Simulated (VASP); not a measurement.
# How SCF solver and SCF threshold change a VASP run on LaCo3CuNi, part 3 of 5

How sensitive are energy, pressure and forces of LaCo3CuNi to the SCF solver and SCF threshold? The series runs use PBE, on a cell relaxed with PBE. The cell is invented: it takes the structure of a Materials Project entry for LaCuNi4 (space group 187 there), with some of its atoms replaced by other elements, volume scaled by an estimate. It may not be a known or stable phase.

VASP 6.6.1; PBE, spin-polarised from a ferromagnetic start; plane waves and PAW (La, Cu, Ni, Co); invented cell.

So far. Step 4 (SCF solver: ALGO = Normal): The series starts at -5.9454 eV an atom and 0.03 GPa, after 21 cycles in 36 s. Step 5 (SCF solver: ALGO = Fast): Against the first of the series the energy moves by +0.01 meV an atom and the pressure by +0.37 GPa, after 79 cycles in 2 min. The relaxed cell has a = 4.984, c = 4.079 Å (conventional setting).

## Step 6: SCF solver: ALGO = VeryFast

Input file INCAR:

```
SYSTEM = LaCo3CuNi
PREC = Accurate
ENCUT = 400
EDIFF = 1E-06
NELM = 100
ISMEAR = -1
SIGMA = 0.05
LREAL = .FALSE.
ALGO = VeryFast
GGA = PE
ISPIN = 2
MAGMOM = 0 0.6 1 2 2 2
LMAXMIX = 6
LORBIT = 11
LWAVE = .FALSE.
LCHARG = .FALSE.
KPAR = 2
ISIF = 2
```

Input file POSCAR:

```
LaCo3CuNi
1.0
    4.9842140932     -0.0000000023      0.0000000000
   -2.4921065505      4.3164554147      0.0000000000
    0.0000000000      0.0000000000      4.0789452858
La Cu Ni Co
1 1 1 3
Direct
    0.6666666700      0.3333333300      0.0000000000
    0.0000000000      0.0000000000      0.0000000000
    0.3333333300      0.6666666700      0.0000000000
    0.6636453550      0.8318226725      0.5000000000
    0.1681773275      0.8318226725      0.5000000000
    0.1681773275      0.3363546450      0.5000000000
```

Input file KPOINTS:

```
Automatic mesh
0
Gamma
5 5 5
0 0 0
```

The projector-augmented-wave data sets are La, Cu, Ni and Co (PBE family, release 64).

On the command line:

```sh
$ mpirun -np 2 vasp_std
```

The log of the run:

```text
[... set-up lines as in an earlier step ...]
 entering main loop
       N       E                     dE             d eps       ncg     rms          rms(c)
RMM:   1     0.362798645664E+03    0.36280E+03   -0.17405E+04  1170   0.178E+03
RMM:   2     0.565089918316E+02   -0.30629E+03   -0.31186E+03  1170   0.303E+02
RMM:   3     0.124093869719E+02   -0.44100E+02   -0.39453E+02  1170   0.193E+02
RMM:   4    -0.140404021243E+02   -0.26450E+02   -0.14373E+02  1170   0.128E+02
[...]
RMM:  51    -0.353702382738E+02   -0.21521E-02   -0.22169E-02  3678   0.181E-01    0.576E-01
RMM:  52    -0.353724785622E+02   -0.22403E-02   -0.22248E-02  3494   0.170E-01    0.581E-01
RMM:  53    -0.353744378940E+02   -0.19593E-02   -0.19662E-02  3442   0.159E-01    0.586E-01
WARNING in EDDRMM: call to ZHEGV failed, returncode =   6  3     11
RMM:  54    -0.353764413708E+02   -0.20035E-02   -0.19898E-02  3828   0.162E-01    0.588E-01
RMM:  55    -0.353782194032E+02   -0.17780E-02   -0.17915E-02  3460   0.145E-01    0.594E-01
RMM:  56    -0.353800234042E+02   -0.18040E-02   -0.17994E-02  3367   0.138E-01    0.599E-01
RMM:  57    -0.353813758042E+02   -0.13524E-02   -0.15397E-02  4332   0.212E-01    0.622E-01
RMM:  58    -0.353830579999E+02   -0.16822E-02   -0.16135E-02  3712   0.163E-01    0.615E-01
RMM:  59    -0.353844714828E+02   -0.14135E-02   -0.14589E-02  3486   0.124E-01    0.620E-01
RMM:  60    -0.353859317640E+02   -0.14603E-02   -0.15642E-02  4089   0.170E-01    0.633E-01
RMM:  61    -0.353872839891E+02   -0.13522E-02   -0.12496E-02  3897   0.167E-01    0.625E-01
WARNING in EDDRMM: call to ZHEGV failed, returncode =   6  3     12
RMM:  62    -0.353886476389E+02   -0.13636E-02   -0.13224E-02  3929   0.119E-01    0.625E-01
RMM:  63    -0.353893613114E+02   -0.71367E-03   -0.11136E-02  4343   0.210E-01    0.664E-01
RMM:  64    -0.353906591951E+02   -0.12979E-02   -0.12599E-02  3845   0.113E-01    0.665E-01
RMM:  65    -0.353919386233E+02   -0.12794E-02   -0.11519E-02  3376   0.967E-02    0.658E-01
RMM:  66    -0.353933099647E+02   -0.13713E-02   -0.13215E-02  3184   0.937E-02    0.664E-01
RMM:  67    -0.353948196726E+02   -0.15097E-02   -0.14146E-02  3152   0.891E-02    0.674E-01
RMM:  68    -0.353979538335E+02   -0.31342E-02   -0.18892E-02  4666   0.452E-01    0.635E-01
RMM:  69    -0.354000275172E+02   -0.20737E-02   -0.20229E-02  4267   0.133E-01    0.673E-01
RMM:  70    -0.354021379017E+02   -0.21104E-02   -0.20732E-02  3938   0.106E-01    0.707E-01
WARNING in EDDRMM: call to ZHEGV failed, returncode =   6  3      5
RMM:  71    -0.354038832731E+02   -0.17454E-02   -0.16988E-02  3456   0.878E-02    0.723E-01
RMM:  72    -0.354059195594E+02   -0.20363E-02   -0.19810E-02  3131   0.815E-02    0.743E-01
RMM:  73    -0.354068494297E+02   -0.92987E-03   -0.42971E-02  4676   0.136E+00    0.113E+00
RMM:  74    -0.354047324071E+02    0.21170E-02   -0.26391E-02  4674   0.970E-01    0.966E-01
[...]
RMM:  82    -0.354174639413E+02   -0.10250E-02   -0.95974E-03  4406   0.127E-01    0.806E-01
RMM:  83    -0.354183695138E+02   -0.90557E-03   -0.91872E-03  4037   0.831E-02    0.814E-01
RMM:  84    -0.354191877433E+02   -0.81823E-03   -0.80933E-03  3640   0.723E-02    0.819E-01
WARNING in EDDRMM: call to ZHEGV failed, returncode =   6  3     28
RMM:  85    -0.354199251848E+02   -0.73744E-03   -0.77213E-03  3697   0.726E-02    0.825E-01
RMM:  86    -0.354205217340E+02   -0.59655E-03   -0.70325E-03  4221   0.951E-02    0.845E-01
RMM:  87    -0.354209667540E+02   -0.44502E-03   -0.67629E-03  4314   0.981E-02    0.871E-01
RMM:  88    -0.354212759155E+02   -0.30916E-03   -0.59697E-03  4438   0.963E-02    0.907E-01
[...]
RMM:  98    -0.354251875797E+02    0.56913E-03   -0.46214E-03  4613   0.398E-01    0.891E-01
RMM:  99    -0.354253866038E+02   -0.19902E-03   -0.30451E-03  4279   0.840E-02    0.904E-01
RMM: 100    -0.354256419497E+02   -0.25535E-03   -0.22836E-03  4053   0.662E-02
 -----------------------------------------------------------------------------
|                                                                             |
|           W    W    AA    RRRRR   N    N  II  N    N   GGGG   !!!           |
|           W    W   A  A   R    R  NN   N  II  NN   N  G    G  !!!           |
|           W    W  A    A  R    R  N N  N  II  N N  N  G       !!!           |
|           W WW W  AAAAAA  RRRRR   N  N N  II  N  N N  G  GGG   !            |
|           WW  WW  A    A  R   R   N   NN  II  N   NN  G    G                |
|           W    W  A    A  R    R  N    N  II  N    N   GGGG   !!!           |
|                                                                             |
|     The electronic self-consistency was not achieved in the given           |
|     number of steps (NELM). The forces and other quantities evaluated       |
|     might not be reliable so examine the results carefully. If you find     |
|     spurious results, we suggest increasing NELM, if you were close to      |
|     convergence or switching to a different ALGO or adjusting the           |
|     density mixing parameters otherwise.                                    |
|                                                                             |
 -----------------------------------------------------------------------------

   1 F= -.35425642E+02 E0= -.35398560E+02  d E =-.541635E-01  mag=     2.0444
```

Run time: 3 min. Hardware: 2 MPI ranks of Intel Xeon 6975P-C (Granite Rapids), shared host; peak memory 0.53 GiB.

Parts of OUTCAR (step 6):

```text
 spin component 1
 k-point     1 :       0.0000    0.0000    0.0000
  band No.  band energies     occupation
    ...
     25       8.2720      1.00000
     26       8.2720      1.00000
     27       8.3401      1.00000
     28       8.6532      0.99965
     29       8.6532      0.99965
     30       9.2717      0.01197
     31       9.2773      0.01073
     32      10.2678      0.00000
     33      10.4645      0.00000
     34      11.4702      0.00000
    ...

 k-point     2 :       0.2000    0.0000    0.0000
  band No.  band energies     occupation
    ...
     27       8.2190      1.00000
     28       8.2773      1.00000
     29       8.6634      0.99957
     30       8.6668      0.99954
     31       8.8658      0.97599
     32      10.3631      0.00000
     33      10.5222      0.00000
     34      10.5788      0.00000
     35      11.5631      0.00000
     36      12.2710      0.00000
    ...

  Total        0.8466228      0.8466225     -0.0756374      0.0000001      0.0000000      0.0000000
  in kB       15.4571246     15.4571202     -1.3809423      0.0000018      0.0000000      0.0000000
  external PRESSURE =       9.8444342 kB  Pullay stress =       0.0000000 kB

 POSITION                                       TOTAL-FORCE (eV/Angst)
 -----------------------------------------------------------------------------------
      2.49211      1.43882      0.00000         0.000000      0.000000     -0.000000
      0.00000      0.00000      0.00000         0.000000      0.000000     -0.000000
      0.00000      2.87764      0.00000         0.000000      0.000000     -0.000000
      1.23476      3.59053      2.03947         0.027500      0.015877     -0.000000
     -1.23476      3.59053      2.03947        -0.027500      0.015877     -0.000000
      0.00000      1.45186      2.03947        -0.000000     -0.031754      0.000000
 -----------------------------------------------------------------------------------
    total drift:                               -0.000027      0.000017      0.000000

  FREE ENERGIE OF THE ION-ELECTRON SYSTEM (eV)
  ---------------------------------------------------
  free  energy   TOTEN  =       -35.4256419497 eV

  energy  without entropy=      -35.3714784160  energy(sigma->0) =      -35.39856018

 magnetization (x)
# of ion       s       p       d       f       tot
--------------------------------------------------
    1       -0.005  -0.012  -0.091  -0.019  -0.127
    2       -0.011  -0.029   0.027   0.000  -0.012
    3       -0.012  -0.034   0.103   0.000   0.056
    4       -0.004  -0.021   0.901   0.000   0.876
    5       -0.004  -0.021   0.901   0.000   0.876
    6       -0.004  -0.021   0.901   0.000   0.876
--------------------------------------------------
tot         -0.040  -0.136   2.742  -0.019   2.547

[... 8 parts as in an earlier step ...]

[... 16 further parts left out ...]
[key lines of the parts left out:]
E-fermi :   9.0511
```

EDIFF was not reached within NELM cycles, so the run counts as unconverged.

At the end rms(c) stands at 9e-02, with no steady fall over the second half of the cycles shown.

## Step 7: SCF solver: ALGO = All

Changes to INCAR since step 6:

```diff
@@ -8,3 +8,3 @@
 LREAL = .FALSE.
-ALGO = VeryFast
+ALGO = All
 GGA = PE
```

POSCAR is that of step 6.

KPOINTS is that of step 6.

On the command line:

```sh
$ mpirun -np 2 vasp_std
```

The log of the run:

```text
[... set-up lines as in an earlier step ...]
 entering main loop
       N       E                     dE             d eps       ncg     rms           ort
DAV:   1     0.434333016094E+03    0.43433E+03   -0.22298E+04   585   0.215E+03
DAV:   2     0.239915051662E+02   -0.41034E+03   -0.38854E+03   585   0.368E+02
DAV:   3    -0.345268114357E+02   -0.58518E+02   -0.53027E+02   585   0.166E+02
DAV:   4    -0.446060557587E+02   -0.10079E+02   -0.94708E+01   585   0.548E+01
DAV:   5    -0.452081631509E+02   -0.60211E+00   -0.58546E+00   585   0.157E+01
SDA:   6     0.623730193263E+02    0.10758E+03   -0.58546E+00   585   0.271E+04   0.000E+00
 gam= 0.000 g(H,U,f)=  0.119E+04 0.131E+04 0.216E+03 ort(H,U,f) = 0.000E+00 0.000E+00 0.000E+00
 gam= 0.000 trial= 0.400  step=  0.1689 mean=  0.4000
SDA:   7     0.307215884218E+00   -0.62066E+02   -0.22881E+03   585   0.423E+03  -0.679E+03
 gam= 0.000 g(H,U,f)=  0.313E+03 0.102E+03 0.900E+01 ort(H,U,f) =-0.549E+03-0.118E+03-0.120E+02
 gam= 0.000 trial= 0.377  step=  0.1418 mean=  0.3769
[...]
gam= 0.472 trial= 0.350  step=  0.3699 mean=  0.3505
CGA:  42    -0.357014793739E+02   -0.20467E-05   -0.20398E-05   585   0.922E-05   0.651E-06
 gam= 0.853 g(H,U,f)=  0.695E-05 0.209E-05 0.183E-06 ort(H,U,f) = 0.174E-05-0.106E-05-0.349E-07
 gam= 0.853 trial= 0.352  step=  0.4724 mean=  0.3524
CGA:  43    -0.357014816756E+02   -0.23017E-05   -0.23099E-05   585   0.565E-05  -0.120E-06
 gam= 0.612 g(H,U,f)=  0.400E-05 0.156E-05 0.820E-07 ort(H,U,f) = 0.181E-06-0.359E-06 0.588E-07
 gam= 0.612 trial= 0.364  step=  0.2712 mean=  0.3644
CGA:  44    -0.357014824357E+02   -0.76007E-06   -0.75576E-06   585   0.667E-05  -0.928E-07
 gam= 1.182 g(H,U,f)=  0.376E-05 0.263E-05 0.286E-06 ort(H,U,f) = 0.129E-05-0.119E-05-0.187E-06
 gam= 1.182 trial= 0.355  step=  0.4030 mean=  0.3551
CGA:  45    -0.357014837583E+02   -0.13227E-05   -0.13229E-05   585   0.272E-05   0.199E-07
 gam= 0.407 g(H,U,f)=  0.239E-05 0.312E-06 0.163E-07 ort(H,U,f) = 0.107E-06-0.824E-07-0.500E-08
 gam= 0.407 trial= 0.360  step=  0.5760 mean=  0.3599
CGA:  46    -0.357014845496E+02   -0.79128E-06   -0.78440E-06   585   0.347E-05   0.572E-07
 gam= 1.279 g(H,U,f)=  0.214E-05 0.123E-05 0.104E-06 ort(H,U,f) = 0.311E-06-0.232E-06-0.218E-07
 gam= 1.279 trial= 0.382  step=  0.3024 mean=  0.3815
 final diagonalization occupied
   1 F= -.35701485E+02 E0= -.35672523E+02  d E =-.579221E-01  mag=     3.8840
```

The job ended after 63 s (2 MPI ranks; peak memory 0.61 GiB).

From OUTCAR (step 7):

```text
  Total        0.0129156      0.0129156     -0.0093558      0.0000000      0.0000000      0.0000000
  in kB        0.2358052      0.2358051     -0.1708122      0.0000000      0.0000000      0.0000000
  external PRESSURE =       0.1002660 kB  Pullay stress =       0.0000000 kB

 POSITION                                       TOTAL-FORCE (eV/Angst)
 -----------------------------------------------------------------------------------
      2.49211      1.43882      0.00000         0.000000      0.000000      0.000000
      0.00000      0.00000      0.00000         0.000000      0.000000      0.000000
      0.00000      2.87764      0.00000         0.000000      0.000000      0.000000
      1.23476      3.59053      2.03947         0.003267      0.001886      0.000000
     -1.23476      3.59053      2.03947        -0.003267      0.001886      0.000000
      0.00000      1.45186      2.03947        -0.000000     -0.003772     -0.000000
 -----------------------------------------------------------------------------------
    total drift:                               -0.000020      0.000013      0.000000

  FREE ENERGIE OF THE ION-ELECTRON SYSTEM (eV)
  ---------------------------------------------------
  free  energy   TOTEN  =       -35.7014845496 eV

  energy  without entropy=      -35.6435624322  energy(sigma->0) =      -35.67252349

[... 3 parts as in an earlier step ...]

[... 1 further part left out ...]
[key lines of the parts left out:]
E-fermi :   9.1292
```

Against the first of the series the energy stays within 0.01 meV an atom; the pressure moves by -0.02 GPa, after 46 cycles in 63 s.

## Step 8: SCF solver: ALGO = Damped

Changes to INCAR since step 7:

```diff
@@ -8,3 +8,3 @@
 LREAL = .FALSE.
-ALGO = All
+ALGO = Damped
 GGA = PE
```

POSCAR is that of step 7.

KPOINTS is that of step 7.

On the command line:

```sh
$ mpirun -np 2 vasp_std
```

The log of the run:

```text
[... set-up lines as in an earlier step ...]
 entering main loop
       N       E                     dE             d eps       ncg     rms           ort
DAV:   1     0.660280994533E+03    0.66028E+03   -0.19616E+04   585   0.215E+03
DAV:   2     0.269356183394E+03   -0.39092E+03   -0.37523E+03   585   0.478E+02
DAV:   3     0.530680110193E+02   -0.21629E+03   -0.20255E+03   585   0.269E+02
DAV:   4    -0.100636525820E+02   -0.63132E+02   -0.60145E+02   585   0.147E+02
[...]
DMP:  98     0.138023965310E+02   -0.14865E+03   -0.25891E+02   585   0.108E+03  -0.113E+03
DMP:  99    -0.395504633508E+01   -0.17757E+02   -0.43663E+02   585   0.980E+02   0.292E+02
DMP: 100     0.154885585788E+02    0.19444E+02   -0.30189E+03   585   0.862E+03  -0.281E+03
 final diagonalization occupied
 [... a notice as in an earlier step ...]

   1 F= 0.15488559E+02 E0= 0.15532257E+02  d E =-.873966E-01  mag=     0.3845
```

Run time: 91 s. Hardware: 2 MPI ranks; peak memory 0.62 GiB.

OUTCAR, selected parts (step 8):

```text
 spin component 1
 k-point     1 :       0.0000    0.0000    0.0000
  band No.  band energies     occupation
    ...
     23      17.9142      1.00000
     24      18.7753      1.00000
     25      18.8539      1.00000
     26      10.1783      0.99999
     27      21.6204      0.89981
     28      22.0529      0.21620
     29      21.8027      0.15454
     30      20.8877      0.11210
     31      17.8365      0.00211
     32      24.1372      0.00000
    ...

 k-point     2 :       0.2000    0.0000    0.0000
  band No.  band energies     occupation
    ...
     25      18.6898      1.00000
     26      18.8994      1.00000
     27      21.1318      0.97868
     28      20.9257      0.95391
     29      20.8984      0.81165
     30      20.4231      0.05243
     31      20.7053      0.00045
     32      16.5334      0.00000
     33      16.3782      0.00000
     34      20.7617      0.00000
    ...

  Total      104.5885429    104.5885134     71.8479461      0.0000120      0.0000000     -0.0000000
  in kB     1909.5140894   1909.5135506   1311.7561590      0.0002186      0.0000000     -0.0000000
  external PRESSURE =    1710.2612664 kB  Pullay stress =       0.0000000 kB

 POSITION                                       TOTAL-FORCE (eV/Angst)
 -----------------------------------------------------------------------------------
      2.49211      1.43882      0.00000        -0.000000      0.000000     -0.000000
      0.00000      0.00000      0.00000        -0.000000      0.000000     -0.000000
      0.00000      2.87764      0.00000         0.000000      0.000000     -0.000000
      1.23476      3.59053      2.03947       -23.846424    -13.767737      0.000000
     -1.23476      3.59053      2.03947        23.846421    -13.767737      0.000000
      0.00000      1.45186      2.03947         0.000003     27.535473     -0.000000
 -----------------------------------------------------------------------------------
    total drift:                               -0.000005      0.000013      0.000000

  FREE ENERGIE OF THE ION-ELECTRON SYSTEM (eV)
  ---------------------------------------------------
  free  energy   TOTEN  =        15.4885585788 eV

  energy  without entropy=       15.5759552052  energy(sigma->0) =       15.53225689

 magnetization (x)
# of ion       s       p       d       f       tot
--------------------------------------------------
    1       -0.001  -0.001  -0.008  -0.026  -0.036
    2        0.001  -0.001   0.081   0.000   0.080
    3        0.000   0.000   0.009   0.000   0.009
    4       -0.000  -0.002   0.116   0.000   0.114
    5       -0.000  -0.002   0.116   0.000   0.114
    6       -0.000  -0.002   0.116   0.000   0.114
--------------------------------------------------
tot         -0.000  -0.007   0.429  -0.026   0.395

[... 8 parts as in an earlier step ...]

[... 16 further parts left out ...]
[key lines of the parts left out:]
E-fermi :  11.1782
```

The electronic loop ended without reaching EDIFF, so its numbers are not used.

## Step 9: SCF solver: AMIX = 0.1, BMIX = 0.01

Changes to INCAR since step 8:

```diff
@@ -8,3 +8,3 @@
 LREAL = .FALSE.
-ALGO = Damped
+ALGO = Normal
 GGA = PE
@@ -18 +18,3 @@
 ISIF = 2
+AMIX = 0.1
+BMIX = 0.01
```

POSCAR is that of step 8.

KPOINTS is that of step 8.

On the command line:

```sh
$ mpirun -np 2 vasp_std
```

The log of the run:

```text
[... set-up lines as in an earlier step ...]
 entering main loop
       N       E                     dE             d eps       ncg     rms          rms(c)
[... 5 cycles as in an earlier step ...]
DAV:   6    -0.353562046239E+02    0.98520E+01   -0.56713E+01  4560   0.909E+01    0.117E+01
DAV:   7    -0.364602346771E+02   -0.11040E+01   -0.17023E+01  4263   0.525E+01    0.101E+01
DAV:   8    -0.361640776935E+02    0.29616E+00   -0.11472E+00  3172   0.194E+01    0.714E+00
DAV:   9    -0.358732764754E+02    0.29080E+00   -0.13202E+00  4077   0.141E+01    0.569E+00
[...]
DAV:  21    -0.357014871342E+02    0.11843E-05   -0.67172E-05  3481   0.861E-02    0.181E-02
DAV:  22    -0.357014874919E+02   -0.35762E-06   -0.17514E-05  4211   0.519E-02    0.168E-02
DAV:  23    -0.357014871991E+02    0.29279E-06   -0.53061E-06  2873   0.247E-02
   1 F= -.35701487E+02 E0= -.35672526E+02  d E =-.579228E-01  mag=     3.8836
```

The job ended after 38 s (2 MPI ranks; peak memory 0.5 GiB).

From OUTCAR (step 9):

```text
  Total       -0.0916075     -0.0916075     -0.1058280     -0.0000000      0.0000000      0.0000000
  in kB       -1.6725143     -1.6725138     -1.9321439     -0.0000002      0.0000000      0.0000000
  external PRESSURE =      -1.7590574 kB  Pullay stress =       0.0000000 kB

 POSITION                                       TOTAL-FORCE (eV/Angst)
 -----------------------------------------------------------------------------------
      2.49211      1.43882      0.00000        -0.000000     -0.000000     -0.000000
      0.00000      0.00000      0.00000        -0.000000      0.000000     -0.000000
      0.00000      2.87764      0.00000        -0.000000      0.000000     -0.000000
      1.23476      3.59053      2.03947         0.003559      0.002055      0.000000
     -1.23476      3.59053      2.03947        -0.003559      0.002055      0.000000
      0.00000      1.45186      2.03947        -0.000000     -0.004109     -0.000000
 -----------------------------------------------------------------------------------
    total drift:                               -0.000020      0.000013      0.000000

  FREE ENERGIE OF THE ION-ELECTRON SYSTEM (eV)
  ---------------------------------------------------
  free  energy   TOTEN  =       -35.7014871991 eV

  energy  without entropy=      -35.6435644424  energy(sigma->0) =      -35.67252582

 magnetization (x)
# of ion       s       p       d       f       tot
--------------------------------------------------
    1       -0.007  -0.017  -0.135  -0.027  -0.186
    2       -0.012  -0.039   0.043   0.000  -0.009
    3       -0.014  -0.046   0.334   0.000   0.274
    4       -0.004  -0.025   1.406   0.000   1.378
    5       -0.004  -0.025   1.406   0.000   1.378
    6       -0.004  -0.025   1.406   0.000   1.378
--------------------------------------------------
tot         -0.045  -0.177   4.461  -0.027   4.213

[... 2 parts as in an earlier step ...]

[... 1 further part left out ...]
[key lines of the parts left out:]
E-fermi :   9.1298
```

Against the first of the series the energy stays within 0.01 meV an atom; the pressure moves by -0.21 GPa, after 23 cycles in 38 s.

[end of part 3 of 5]

[Lines on the potential files, build, host, timing and source positions are cut from VASP's logs without a mark.]

[Logs are printed without paths, hosts, clocks, repeated set-up lines and the standing remarks that a program may print on its own settings, such as how far it seeks lower states.]

[Hosts, paths, dates, database ids (printed as entryN), source tags and the programs' standing remarks are cut or masked in the printed files.]

[A measured line is paired with the nearest computed mode of its activity, which favours agreement.]

[In band tables of VASP the shares of atoms and orbitals are scaled to a sum of 1 inside the atoms' spheres.]
